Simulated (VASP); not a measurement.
# Settings for Al₄Co₃: self-consistent run

Al₄Co₃, slab, 7 atoms in the cell. PBE; PAW potentials Al, Co (PBE set). VASP 6.6.1. The cell is changed on purpose: last atom moved by 0.05 Å along z.

Wanted: energy within 0.5 meV/atom; forces within 0.003 eV/Å; site moments within 0.01 μB.

What the run is for: forces; Accuracy asked: tight.

POSCAR:
```
Al4Co3
1.0
    2.8194032100      0.0000000000      0.0000000000
    0.0000000000      2.8194032100      0.0000000000
    0.0000000000      0.0000000000     23.4582096300
Al Co
4 3
Direct
    0.0000000000      0.0000000000      0.3197174900
    0.0000000000      0.0000000000      0.4399058300
    0.0000000000      0.0000000000      0.5600941700
    0.0000000000      0.0000000000      0.6802825100
    0.5000000000      0.5000000000      0.3798116600
    0.5000000000      0.5000000000      0.5000000000
    0.5000000000      0.5000000000      0.6223197900
```

The series start from Plane-wave cutoff (eV): 350; Smearing width (eV): 0.1; k-point mesh: 11 × 11 × 1; Bands in all (NBANDS): 39; Highest l that the mixer handles (LMAXMIX): 4; Delay and inner steps: defaults. Each series keeps the choices made before it, and each single choice may use up half of a tolerance.

## Plane-wave cutoff (eV)

| Plane-wave cutoff (eV) | Energy less reference (meV/atom) | Forces, largest deviation (eV/Å) | Site moments, largest deviation (μB) | SCF iterations | Time (s) |
|---|---|---|---|---|---|
| 270 | 5.41 | 0.0222 | 0.002 | 39 | 54 |
| 310 | -0.22 | 0.0122 | 0.001 | 48 | 72 |
| 350 | -0.76 | 0.0070 | 0.001 | 37 | 74 |
| 400 | -0.18 | 0.0017 | 0.001 | 48 | 86 |
| 490 | -0.01 | 0.0005 | 0.001 | 49 | 118 |
| 610 (reference) | 0.00 | 0.0000 | 0.000 | 48 | 172 |

Chosen: 490, the loosest value from which every tighter one stays within half of the tolerance.

## Smearing width (eV)

| Smearing width (eV) | Energy less reference (meV/atom) | Forces, largest deviation (eV/Å) | Site moments, largest deviation (μB) | SCF iterations | Time (s) |
|---|---|---|---|---|---|
| 0.4 | 0.39 | 0.0555 | 0.048 | 38 | 97 |
| 0.3 | 0.11 | 0.0291 | 0.024 | 42 | 103 |
| 0.2 | -0.16 | 0.0277 | 0.023 | 37 | 91 |
| 0.15 | -0.21 | 0.0278 | 0.028 | 47 | 112 |
| 0.1 | -0.11 | 0.0197 | 0.024 | 49 | 118 |
| 0.05 (reference) | 0.00 | 0.0000 | 0.000 | 55 | 134 |

Chosen: 0.05; the next looser run is off by more than half of the tolerance, so convergence isn't shown beyond this value.

These runs use the 11 × 11 × 1 mesh, and narrower widths need denser meshes.

## k-point mesh

| k-point mesh | Energy less reference (meV/atom) | Forces, largest deviation (eV/Å) | Site moments, largest deviation (μB) | SCF iterations | Time (s) |
|---|---|---|---|---|---|
| 4 × 4 × 1 | 10.27 | 0.1321 | 0.211 | 43 | 33 |
| 5 × 5 × 1 | -2.51 | 0.2121 | 0.129 | 56 | 60 |
| 7 × 7 × 1 | 5.67 | 0.0616 | 0.095 | 48 | 68 |
| 8 × 8 × 1 | -0.52 | 0.0889 | 0.057 | 51 | 94 |
| 11 × 11 × 1 | 0.80 | 0.0225 | 0.007 | 55 | 134 |
| 13 × 13 × 1 | 0.43 | 0.0240 | 0.025 | 44 | 131 |
| 15 × 15 × 1 | 0.48 | 0.0366 | 0.018 | 46 | 166 |
| 18 × 18 × 1 (reference) | 0.00 | 0.0000 | 0.000 | 44 | 239 |

Chosen: 18 × 18 × 1; the next looser run is off by more than half of the tolerance, so convergence isn't shown beyond this value.

## Bands in all (NBANDS)

| Bands in all (NBANDS) | Energy less reference (meV/atom) | Forces, largest deviation (eV/Å) | Site moments, largest deviation (μB) | SCF iterations | Time (s) |
|---|---|---|---|---|---|
| 25 | 0.00 | 0.0007 | 0.001 | 43 | 165 |
| 26 | 0.00 | 0.0005 | 0.001 | 44 | 169 |
| 28 | 0.00 | 0.0005 | 0.001 | 44 | 180 |
| 30 | 0.00 | 0.0005 | 0.001 | 44 | 203 |
| 39 | 0.00 | 0.0004 | 0.001 | 44 | 239 |
| 54 (reference) | 0.00 | 0.0000 | 0.000 | 49 | 389 |

Chosen: 25.

## Highest l that the mixer handles (LMAXMIX)

| Highest l that the mixer handles (LMAXMIX) | Energy less reference (meV/atom) | Forces, largest deviation (eV/Å) | Site moments, largest deviation (μB) | SCF iterations | Time (s) |
|---|---|---|---|---|---|
| 4 | 0.00 | 0.0000 | 0.000 | 43 | 165 |
| 2 | 0.00 | 0.0002 | 0.000 | 43 | 178 |
| 6 | 0.00 | 0.0000 | 0.000 | 43 | 174 |

Chosen: 4; no other choice that stays within half of the tolerance saves 30 % of the time.

## Delay and inner steps

| Delay and inner steps | Energy less reference (meV/atom) | Forces, largest deviation (eV/Å) | Site moments, largest deviation (μB) | SCF iterations |
|---|---|---|---|---|
| defaults | 0.00 | 0.0000 | 0.000 | 43 |
| NELMDL=-2 | 0.00 | 0.0010 | 0.001 | 41 |
| NELMDL=-8 | 0.00 | 0.0002 | 0.000 | 47 |
| NELMDL=-12 | 0.00 | 0.0002 | 0.000 | 51 |
| NRMM=2 | 0.00 | 0.0003 | 0.000 | 45 |
| NRMM=6 | 0.00 | 0.0007 | 0.001 | 51 |
| WEIMIN=0.001 | 0.00 | 0.0000 | 0.000 | 43 |

Chosen: defaults.

## All choices together

| Input | Energy less reference (meV/atom) | Forces, largest deviation (eV/Å) | Site moments, largest deviation (μB) | Time (s) |
|---|---|---|---|---|
| the program's defaults (naive) | 7.73 | 0.2565 | 0.224 | 8.0 |
| chosen settings | -0.01 | 0.0005 | 0.000 | 165 |
| reference settings throughout | 0.00 | 0.0000 | 0.000 | 450 |

The chosen settings stay within the tolerance of the reference run, but the reference itself isn't shown to be converged in: Smearing width (eV), k-point mesh.

Values of the reference run: Site moments: 0.025, -0.006, -0.006, 0.017, 0.483, 0.124, 0.494 μB.

## The input

INCAR:
```
ALGO     = Normal         # electronic algorithm
DIPOL    = 0.5 0.5 0.500
EDIFF    = 1E-6           # SCF threshold, eV
ENCUT    = 490            # plane-wave cutoff, eV
GGA      = PE             # functional
GGA_COMPAT= F            
IDIPOL   = 3            
ISIF     = 0              # what is computed and relaxed
ISMEAR   = 1              # smearing method
ISPIN    = 2              # spin polarisation
KPAR     = 4            
LASPH    = T              # aspherical terms in the spheres
LCHARG   = F              # write CHGCAR
LDIPOL   = T            
LMAXMIX  = 4              # l up to which the mixer works
LORBIT   = 11             # projections on sites
LREAL    = F              # projectors in reciprocal space
LWAVE    = F              # write WAVECAR
MAGMOM   = 0 0 0 0 2 2 2  # initial moments
NBANDS   = 25             # bands
NELM     = 200            # most SCF steps
PREC     = Accurate       # precision mode
SIGMA    = 0.05           # smearing width, eV
```

KPOINTS:
```
Automatic mesh
0
Gamma
  18 18 1
  0 0 0
```

Commands:
```
cat potpaw_PBE.64/Al/POTCAR potpaw_PBE.64/Co/POTCAR > POTCAR
mpirun -np 4 vasp_std > vasp.out
```

Limits: The moments start parallel; another order may lie lower.

The chosen input took VASP 6.6.1 165 s on 4 cores (AMD EPYC 9R45 (Zen 5)), a shared host.

## An input that fails: damping step far too long

The electronic loop stops at its limit of 52 steps.

Changes against the starting input:
```
- ALGO = Normal
- NELM = 200
+ ALGO = Damped
+ NELM = 52
+ TIME = 2.0
```
